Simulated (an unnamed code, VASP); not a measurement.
# Cross-check of Ba7Al24Si25O93 (glassy 57SiO2-27Al2O3-16BaO (mol %)) between VASP and the unnamed code

Wanted: the spread between two codes on one cell, functional and k mesh. Of the first pair: The structure shown is the start of the unnamed-code relaxation below; VASP solves that cell, so the two are compared at the walk's first step.

Program: the unnamed code. Level of theory: plane waves, with VASP 6.6.1 beside it; PBE. Results are calculated unless marked as measured.

## Step 1: The starting structure

The cell holds 149 atoms: 25 Si, 24 Al, 7 Ba and 93 O. Cell: a = 12.514 Å, b = 12.514 Å, c = 12.514 Å, α = 90.0°, β = 90.0°, γ = 90.0°. As first built, before any earlier steps moved the atoms or strained the cell (in the runner's words): 149 atoms (25 Si, 24 Al, 7 Ba, 93 O) placed at random at 3.22 g/cm^3, melted at 4000 K for 10 ps at fixed volume with the Morse and Coulomb pair potential with partial charges (Pedone, Malavasi, Menziani, Cormack and Segre, J. Phys. Chem. B 110, 11780 (2006)). Quenched from 4000 K to 300 K at 25 K/ps and fixed volume, held 5 ps. The cell carries charge −1.

## Step 2: unnamed code: relaxation, PBE

The unnamed code runs on its PAW soft_1 files.

The two programs are compared at the cell with which this relaxation starts, whose forces are those of its first step.

input.yaml reads:

```yaml
crystal:
  lattice:
    - [12.514, 0.0, 0.0]
    - [0.0, 12.514, 0.0]
    - [0.0, 0.0, 12.514]
  atoms:
    - { symbol: Si, position: [0.63594, 0.24298, 0.01144] }
    - { symbol: Si, position: [0.48531, 0.49516, 0.38922] }
    - { symbol: Si, position: [0.55651, 0.72926, 0.66912] }
    - { symbol: Si, position: [0.19248, 0.25055, 0.426] }
    - { symbol: Si, position: [0.60533, 0.39238, 0.81355] }
    - { symbol: Si, position: [0.88158, 0.71975, 0.89295] }
    - { symbol: Si, position: [0.62579, 0.3695, 0.5533] }
    - { symbol: Si, position: [0.84758, 0.1207, 0.99238] }
    - { symbol: Si, position: [0.25643, 0.7745, 0.85337] }
    - { symbol: Si, position: [0.65309, 0.83248, 0.86443] }
    - { symbol: Si, position: [0.76873, 0.5168, 0.96086] }
    - { symbol: Si, position: [0.40263, 0.89437, 0.56415] }
    - { symbol: Si, position: [0.14656, 0.55701, 0.92358] }
    - { symbol: Si, position: [0.23858, 0.7105, 0.20294] }
    - { symbol: Si, position: [0.45676, 0.06567, 0.73648] }
    - { symbol: Si, position: [0.26685, 0.60428, 0.41722] }
    - { symbol: Si, position: [0.29161, 0.2254, 0.64596] }
    - { symbol: Si, position: [0.11403, 0.96013, 0.90979] }
    - { symbol: Si, position: [0.10968, 0.14836, 0.76976] }
    - { symbol: Si, position: [0.47914, 0.35602, 0.17148] }
    - { symbol: Si, position: [0.83, 0.13498, 0.31423] }
    - { symbol: Si, position: [0.24271, 0.73289, 0.62078] }
    - { symbol: Si, position: [0.35025, 0.54142, 0.04418] }
    - { symbol: Si, position: [0.99019, 0.95409, 0.28143] }
    - { symbol: Si, position: [0.99406, 0.75836, 0.6712] }
    - { symbol: Al, position: [0.83329, 0.38332, 0.39336] }
    - { symbol: Al, position: [0.87563, 0.21887, 0.73764] }
    - { symbol: Al, position: [0.28494, 0.17263, 0.20026] }
    - { symbol: Al, position: [0.21158, 0.94835, 0.15026] }
    - { symbol: Al, position: [0.78397, 0.54317, 0.17461] }
[... 113 atom lines left out ...]
    - { symbol: O, position: [0.48056, 0.92523, 0.04651] }
    - { symbol: O, position: [0.9058, 0.69747, 0.59724] }
    - { symbol: O, position: [0.29138, 0.24712, 0.5168] }
    - { symbol: O, position: [0.62999, 0.82715, 0.36571] }
    - { symbol: O, position: [0.15921, 0.36695, 0.38596] }
    - { symbol: O, position: [0.76006, 0.03304, 0.3518] }
total_charge: -1
kpoints:
  mp_grid: { grid: [1, 1, 1] }
hamiltonian:
  xc: pbe
  pseudopotentials: { kind: paw, paw: { folder: soft_1 } }
scf:
  occupations: { method: fermi_dirac, width: 0.01 }
  lower_state_search: "off"
output:
  forces: true
magnetization:
  spin_polarized: true
  initial_magnetization: 1
relax:
  f_tol: 0.05
  max_steps: 90
```

Run with:

```console
dft run input.yaml --threads 8 --pin off --max-ram 15872MiB --backend cpu --events-out ev --progress --plain --runs-dir out
```

Numbers of over 12 decimals in the logs are rounded to 6 here.

The log of the run:

```text
Engine: dft, x86_64-unknown-linux-gnu
Pseudopotentials: kind: paw
Pseudopotential: Si, paw, valence charge 4, recommended cutoff 420 eV (normal), soft_1/Si.paw
Pseudopotential: Al, paw, valence charge 3, recommended cutoff 420 eV (normal), soft_1/Al.paw
Pseudopotential: Ba, paw, valence charge 10, recommended cutoff 420 eV (normal), soft_1/Ba.paw
Pseudopotential: O, paw, valence charge 6, recommended cutoff 420 eV (normal), soft_1/O.paw
Functional definition: PBE
  parameter kappa = 0.804
  parameter beta = 0.066725
  exchange = pbe_x(kappa = kappa, mu = beta*pi^2/3)
  correlation = pbe_c(beta = beta)
Crystal: 149 atoms, lattice volume = 1959.695 Å³
Basis set: ecut = 420 eV, 38401 PW (Γ), exchange–correlation on 180×180×180 points (8 copies of the dense FFT grid, shifted against one another)
Bands: 550, of which v1, the nominal top of the filled ones, is band 401 counted from 1 (400 counted from 0)
Symmetry: 1 space group operations
Space group: P1 (ITA 1), of the structure as read, at distance tolerance 1.3e-4 Å
Magnetic group: BNS 1.1 (UNI 1), of the structure as read, at distance tolerance 1.3e-4 Å
k-points: 1
Non-local potential: Si, projectors of the file, l = 0: 2, l = 1: 2, l = 2: 1
Non-local potential: Al, projectors of the file, l = 0: 2, l = 1: 2, l = 2: 1
Non-local potential: Ba, projectors of the file, l = 0: 3, l = 1: 2, l = 2: 2, l = 3: 2
Non-local potential: O, projectors of the file, l = 0: 2, l = 1: 2, l = 2: 1
PAW form: soft (Blöchl's): semilocal exchange-correlation on the pseudo side does not see the compensation charge
PAW one-centre angular grid: Si, 110 points (default); XC on 64 Gauss nodes
PAW one-centre angular grid: Al, 110 points (default); XC on 64 Gauss nodes
PAW one-centre angular grid: Ba, 194 points (default); XC on 64 Gauss nodes
PAW one-centre angular grid: O, 110 points (default); XC on 64 Gauss nodes
Initial density: superposition of atomic densities (chi_scale 0.1, normalization cell, long waves 25 % of neutral atoms scaled as one to the charged cell's electrons (reshape's long-wave potential 1.25 eV rms, cloud 2.81 Å wide))
Starting moments: Σ|m| = 1 μB on 149 of 149 sites
Initial wavefunctions: pseudopotential atomic-orbital guess
Functional: x = pbe(κ = 0.804, μ = 0.219515), c = pbe(β = 0.066725)
SCF iter   1: F=—  HF=-123476.885756 eV  |F-HF|=—  |Δ(HF+E_count)|=         —  Δρ=5.18e-2 (↑5.15e-2 ↓5.18e-2)  dr2=2.69e2  dr2_m=9.25e-2  M=1.000 μB ∫|m|=1.045 μB  β_m=1.00  ethr=3.10e-3  ⟨swp⟩=8.0  Hψ=5370  notcnv=0  defer=272
preconditioner: auto → Resta (q_TF=auto, 2.350 Å⁻¹)  ε∞=3.8  [insulator: Δε(μ)=0.568 eV  Ē_g=13.973 eV  σ=0.010 eV  W_gap=1.00  n_scr=436 (ndim 8)  ℏωp=23.5 eV  f_vac=0.012  D(μ)=0.00/eV (n_scr^D=0)  ε∞_Penn≈3.8]
spin=Collinear: Resta preconditioning applied to the charge; magnetization (m = ρ↑ − ρ↓) channel mixes plain (no charge-response kernel on spin).
SCF iter   2: F=—  HF=-123424.466456 eV  |F-HF|=—  |Δ(HF+E_count)|=         —  Δρ=2.61e-2 (↑2.61e-2 ↓2.61e-2)  dr2=9.65e1  dr2_m=1.48e-2  M=1.000 μB ∫|m|=1.050 μB  β_m=0.30  ethr=3.10e-3  ⟨swp⟩=3.0  Hψ=2064  notcnv=0  defer=285
Mixer restart at iter 2: flushing history
SCF iter   3: F=—  HF=-123408.791713 eV  |F-HF|=—  |Δ(HF+E_count)|=    1.57e1  Δρ=1.78e-2 (↑1.78e-2 ↓1.78e-2)  dr2=4.72e1  dr2_m=9.39e-3  M=1.000 μB ∫|m|=1.043 μB  β_m=0.30  ethr=3.10e-3  ⟨swp⟩=3.5  Hψ=2035  notcnv=0  defer=288
SCF iter   4: F=—  HF=-123397.145482 eV  |F-HF|=—  |Δ(HF+E_count)|=    1.16e1  Δρ=9.62e-3 (↑9.62e-3 ↓9.34e-3)  dr2=6.40e0  dr2_m=4.70e-2  M=0.685 μB ∫|m|=0.762 μB  β_m=0.30  ethr=3.10e-3  ⟨swp⟩=3.5  Hψ=1893  notcnv=0  defer=287
SCF iter   5: F=—  HF=-123396.110599 eV  |F-HF|=—  |Δ(HF+E_count)|=    1.03e0  Δρ=3.83e-3 (↑3.83e-3 ↓3.59e-3)  dr2=1.58e0  dr2_m=2.28e-2  M=0.806 μB ∫|m|=0.848 μB  β_m=0.30  ethr=7.99e-4  ⟨swp⟩=4.5  Hψ=1351  notcnv=0  defer=287
SCF iter   6: F=—  HF=-123396.030758 eV  |F-HF|=—  |Δ(HF+E_count)|=   7.98e-2  Δρ=2.19e-3 (↑2.19e-3 ↓1.83e-3)  dr2=3.47e-1  dr2_m=1.13e-2  M=0.801 μB ∫|m|=0.836 μB  β_m=0.30  ethr=1.97e-4  ⟨swp⟩=5.0  Hψ=2410  notcnv=0  defer=289
SCF iter   7: F=—  HF=-123396.084659 eV  |F-HF|=—  |Δ(HF+E_count)|=   5.39e-2  Δρ=7.80e-4 (↑7.80e-4 ↓6.95e-4)  dr2=2.80e-2  dr2_m=4.11e-3  M=0.852 μB ∫|m|=0.881 μB  β_m=0.30  ethr=4.33e-5  ⟨swp⟩=6.5  Hψ=1649  notcnv=0  defer=289
Mixer restart at iter 7: flushing history
spin-set hold released at iteration 7 (site moments contracting): the magnetisation degrees of freedom join the quasi-Newton model from the next iteration; the mixer history was flushed
SCF iter   8: F=—  HF=-123396.102571 eV  |F-HF|=—  |Δ(HF+E_count)|=   1.79e-2  Δρ=5.99e-4 (↑5.99e-4 ↓5.02e-4)  dr2=1.73e-2  dr2_m=2.41e-3  M=0.829 μB ∫|m|=0.859 μB  β_m=0.65  ethr=3.50e-6  ⟨swp⟩=3.0  Hψ=1790  notcnv=0  defer=289
[...]
- { symbol: Al, position: [0.717173, 0.050810, 0.785214] }
    - { symbol: Al, position: [0.195726, 0.449363, 0.714988] }
    - { symbol: Al, position: [0.654483, 0.686028, 0.353969] }
    - { symbol: Al, position: [0.911409, 0.935994, 0.521970] }
    - { symbol: Al, position: [0.419335, 0.554040, 0.811850] }
    - { symbol: Al, position: [0.641838, 0.708615, 0.104308] }
    - { symbol: Al, position: [0.021868, 0.358129, 0.874009] }
    - { symbol: Ba, position: [0.873241, 0.475920, 0.659641] }
    - { symbol: Ba, position: [0.180751, 0.995773, 0.456029] }
    - { symbol: Ba, position: [0.471426, 0.159645, 0.405436] }
    - { symbol: Ba, position: [0.962338, 0.685997, 0.363906] }
    - { symbol: Ba, position: [0.295408, 0.277559, 0.933861] }
    - { symbol: Ba, position: [0.469969, 0.890344, 0.246962] }
    - { symbol: Ba, position: [0.102039, 0.451146, 0.187478] }
    - { symbol: O, position: [0.482803, 0.426743, 0.827426] }
    - { symbol: O, position: [0.789207, 0.868584, 0.511369] }
    - { symbol: O, position: [0.918463, 0.068195, 0.535309] }
    - { symbol: O, position: [0.970049, 0.731079, 0.796037] }
    - { symbol: O, position: [0.404793, 0.433282, 0.095986] }
    - { symbol: O, position: [0.923742, 0.764951, 0.011327] }
    - { symbol: O, position: [0.299800, 0.739909, 0.734919] }
    - { symbol: O, position: [0.275081, 0.846123, 0.562268] }
    - { symbol: O, position: [0.645369, 0.964558, 0.889541] }
    - { symbol: O, position: [0.406393, 0.963599, 0.675437] }
    - { symbol: O, position: [0.772333, 0.660095, 0.427171] }
    - { symbol: O, position: [0.093860, 0.480266, 0.827085] }
    - { symbol: O, position: [0.765705, 0.207567, 0.231008] }
    - { symbol: O, position: [0.112010, 0.721060, 0.630915] }
    - { symbol: O, position: [0.695579, 0.473830, 0.862879] }
    - { symbol: O, position: [0.895907, 0.334924, 0.821021] }
    - { symbol: O, position: [0.141443, 0.569483, 0.404868] }
    - { symbol: O, position: [0.251906, 0.175838, 0.338029] }
    - { symbol: O, position: [0.407101, 0.171811, 0.674469] }
    - { symbol: O, position: [0.948690, 0.455324, 0.436007] }
    - { symbol: O, position: [0.605083, 0.242346, 0.534518] }
    - { symbol: O, position: [0.591425, 0.825862, 0.750667] }
    - { symbol: O, position: [0.639658, 0.387448, 0.684786] }
    - { symbol: O, position: [0.419522, 0.596709, 0.952374] }
[...]
- { symbol: O, position: [0.794651, 0.423086, 0.260455] }
    - { symbol: O, position: [0.814347, 0.122522, 0.865714] }
    - { symbol: O, position: [0.480397, 0.924929, 0.046444] }
    - { symbol: O, position: [0.905401, 0.696923, 0.597268] }
    - { symbol: O, position: [0.291516, 0.248445, 0.516910] }
    - { symbol: O, position: [0.629761, 0.826984, 0.365596] }
    - { symbol: O, position: [0.158467, 0.366534, 0.385683] }
    - { symbol: O, position: [0.760781, 0.032755, 0.351814] }
```

Elapsed: 2.4 min, on 8 threads of Intel Xeon Platinum 8581C at 2.30GHz (Emerald Rapids), shared host; peak memory 5.4 GiB.

## Step 3: VASP: single point, PBE, start cell, pair 1

The same cell, functional, mesh and smearing now go to VASP, with its own data sets.

Lines of VASP's logs that name or quote its potential files are left out.

INCAR reads:

```
SYSTEM = Ba7Al24Si25O93
PREC = Accurate
ENCUT = 520
EDIFF = 1E-06
NELM = 200
ISMEAR = -1
SIGMA = 0.01
LREAL = Auto
ALGO = Normal
GGA = PE
NELECT = 801
NBANDS = 504
ISPIN = 2
MAGMOM = 0 0 0 0 0 0 0 0 0 0 0 0 0 0 0 0 0 0 0 0 0 0 0 0 0 0 0 0 0 0 0 0 0 0 0 0 0 0 0 0 0 0 0 0 0 0 0 0 0 0 0 0 0 0 0 0 0 0 0 0 0 0 0 0 0 0 0 0 0 0 0 0 0 0 0 0 0 0 0 0 0 0 0 0 0 0 0 0 0 0 0 0 0 0 0 0 0 0 0 0 0 0 0 0 0 0 0 0 0 0 0 0 0 0 0 0 0 0 0 0 0 0 0 0 0 0 0 0 0 0 0 0 0 0 0 0 0 0 0 0 0 0 0 0 0 0 0 0 0
LORBIT = 11
LWAVE = .FALSE.
LCHARG = .FALSE.
ISIF = 2
LASPH = .TRUE.
GGA_COMPAT = .FALSE.
```

POSCAR reads:

```
Ba7Al24Si25O93
1.0
   12.5140000000      0.0000000000      0.0000000000
    0.0000000000     12.5140000000      0.0000000000
    0.0000000000      0.0000000000     12.5140000000
Si Al Ba O
25 24 7 93
Direct
    0.6359437430      0.2429838581      0.0114431836
    0.4853124501      0.4951574237      0.3892200735
    0.5565127058      0.7292632252      0.6691225827
    0.1924804219      0.2505513825      0.4260028768
    0.6053300304      0.3923765383      0.8135528208
    0.8815806297      0.7197538757      0.8929518939
    0.6257871184      0.3694981621      0.5533003037
    0.8475787118      0.1206968196      0.9923765383
    0.2564327953      0.7745005594      0.8533722231
    0.6530925364      0.8324836183      0.8644318363
    0.7687310213      0.5167971872      0.9608598370
    0.4026290555      0.8943663097      0.5641521496
    0.1465638485      0.5570081509      0.9235815886
    0.2385807895      0.7105002397      0.2029407064
    0.4567604283      0.0656704491      0.7364791434
    0.2668531245      0.6042832028      0.4172207128
    0.2916093975      0.2254035480      0.6459565287
    0.1140322838      0.9601326514      0.9097890363
    0.1096771616      0.1483618347      0.7697618667
    0.4791433594      0.3560172607      0.1714799425
    0.8299984018      0.1349768260      0.3142320601
    0.2427121624      0.7328911619      0.6207767301
    0.3502477226      0.5414176123      0.0441825156
    0.9901869906      0.9540914176      0.2814287997
    0.9940626498      0.7583586383      0.6712002557
    0.8332907144      0.3833226786      0.3933594374
    0.8756272974      0.2188668691      0.7376378456
    0.2849368707      0.1726306537      0.2002637047
    0.2115790315      0.9483538437      0.1502637047
    0.7839699537      0.5431676522      0.1746124341
[... 113 atom lines left out ...]
    0.4805577753      0.9252277449      0.0465079111
    0.9058015023      0.6974668371      0.5972430877
    0.2913776570      0.2471232220      0.5167971872
    0.6299904107      0.8271535880      0.3657104043
    0.1592136807      0.3669490171      0.3859597251
    0.7600607320      0.0330429918      0.3517979863
```

KPOINTS reads:

```
Automatic mesh
0
Gamma
1 1 1
0 0 0
```

The projector-augmented-wave data sets are Si, Al, Ba_sv and O (PBE family, release 64).

Run with:

```console
export OMP_NUM_THREADS=3
mpirun -np 1 vasp_gam
```

The log of the run:

```text
[banner, memory and clock lines left out]
running    1 mpi-ranks, on    1 nodes
[...]
Offloading initialized ...    1 GPUs detected
[...]
LDA part: xc-table for (Slater+PW92), standard interpolation
 POSCAR, INCAR and KPOINTS ok, starting setup
[...]
entering main loop
       N       E                     dE             d eps       ncg     rms          rms(c)
DAV:   1     0.737594856891E+04    0.73759E+04   -0.46990E+05  2048   0.156E+03
DAV:   2    -0.595137635961E+03   -0.79711E+04   -0.77031E+04  2488   0.373E+02
DAV:   3    -0.125969360593E+04   -0.66456E+03   -0.65984E+03  2384   0.114E+02
DAV:   4    -0.127780788142E+04   -0.18114E+02   -0.18035E+02  2424   0.186E+01
DAV:   5    -0.127862631873E+04   -0.81844E+00   -0.81793E+00  3008   0.331E+00BRMIX: very serious problems
 the old and the new charge density differ
 old charge density:   800.00000 new  801.00000
    0.890E+01
DAV:   6    -0.111441159814E+04    0.16421E+03   -0.73176E+02  2288   0.375E+01    0.382E+01
DAV:   7    -0.111508986963E+04   -0.67827E+00   -0.31257E+01  2480   0.837E+00    0.174E+01
DAV:   8    -0.111438497091E+04    0.70490E+00   -0.43201E+00  2376   0.376E+00    0.701E+00
DAV:   9    -0.111429507587E+04    0.89895E-01   -0.76849E-01  2400   0.231E+00    0.188E+00
[...]
DAV:  17    -0.111437073962E+04    0.46098E-05   -0.78034E-05  2400   0.197E-02    0.134E-02
DAV:  18    -0.111437074005E+04   -0.42713E-06   -0.32959E-05  2368   0.981E-03    0.898E-03
DAV:  19    -0.111437074018E+04   -0.13684E-06   -0.43196E-06  2056   0.343E-03
   1 F= -.11143707E+04 E0= -.11143638E+04  d E =-.138366E-01  mag=     0.0531
```

Parts of OUTCAR (step 3):

```text
 magnetization (x)
# of ion       s       p       d       tot
------------------------------------------
    1        0.000   0.000   0.000   0.000
    2        0.000   0.000   0.000   0.000
    3        0.000   0.000   0.000   0.000
    4        0.000   0.000   0.000   0.000
    5        0.000   0.000   0.000   0.000
    6        0.000   0.000   0.000   0.000
    7        0.000   0.000   0.000   0.000
    8        0.000   0.000   0.000   0.000
    9        0.000   0.000   0.000   0.000
   10        0.000   0.000   0.000   0.000
   11        0.000   0.000   0.000   0.000
   12        0.000   0.000   0.000   0.000
   13        0.000   0.000   0.000   0.000
[...]
--------------------------------------------------
tot          0.016  -0.002   0.001   0.014

[... 2 further parts left out ...]
[key lines of the parts left out:]
E-fermi :   6.3749
```

This run allows spin, but its moments start at zero, where symmetry between the spins tends to hold them. Its electron count is odd, so without a moment it is a metal by construction. The cell is charged against a uniform background. Harder data sets than Ba_sv exist (the GW ones), and pressures, volumes and forces can shift noticeably with them.

## Step 4: Differences

Known differences besides the potentials themselves: the cutoff is 420 eV in the unnamed code and 520 eV in VASP (PREC = Accurate, projectors in real space). Total energies have different zeros and are not compared.

Forces on 7 of the 149 atoms, those with the largest forces and the largest differences (eV/Å; atoms numbered as in POSCAR):

```tsv
atom	unnamed code x, y, z	VASP x, y, z
Ba50	0.006, -0.017, -0.011	-0.041, 0.196, 0.022
Ba52	0.025, -0.002, -0.034	-0.012, 0.049, -0.171
Ba53	0.023, -0.001, -0.003	0.151, 0.060, 0.051
Ba55	0.015, 0.066, 0.069	-0.023, 0.172, 0.242
Ba56	0.011, 0.021, 0.043	0.123, 0.119, 0.156
O67	-0.007, -0.011, -0.004	-0.161, -0.033, 0.033
O144	-0.008, -0.047, -0.029	0.005, -0.031, -0.168
```

The forces differ by 36 meV/Å r.m.s., which is 69.8 % of the r.m.s. force of 0.052 eV/Å (both taken over all components). At the cell compared the moments add up to 0.86 μB in the unnamed code and 0.00 μB in VASP, so unlike magnetic states are compared. The cell carries a charge of -1 e against a uniform background, so its pressure also hangs on how the neutralising background is counted, and in a defect's cell a gap may be the spacing between its levels.

## Step 5: unnamed code: relaxation, PBE

This run makes the geometry at which the two programs are then compared.

The structure compared here is the end of the unnamed-code relaxation.

This is the run of step 2 again, met here at its other cell.

[end of part 1 of 2]

[Lines on the potential files, build, host, timing and source positions are cut from VASP's logs without a mark.]

[Logs are printed without paths, hosts, clocks, repeated set-up lines and the standing remarks that a program may print on its own settings, such as how far it seeks lower states.]

[Hosts, paths, dates, database ids (printed as entryN), source tags and the programs' standing remarks are cut or masked in the printed files.]

[VASP runs that did not converge can be left out without a line of their own.]
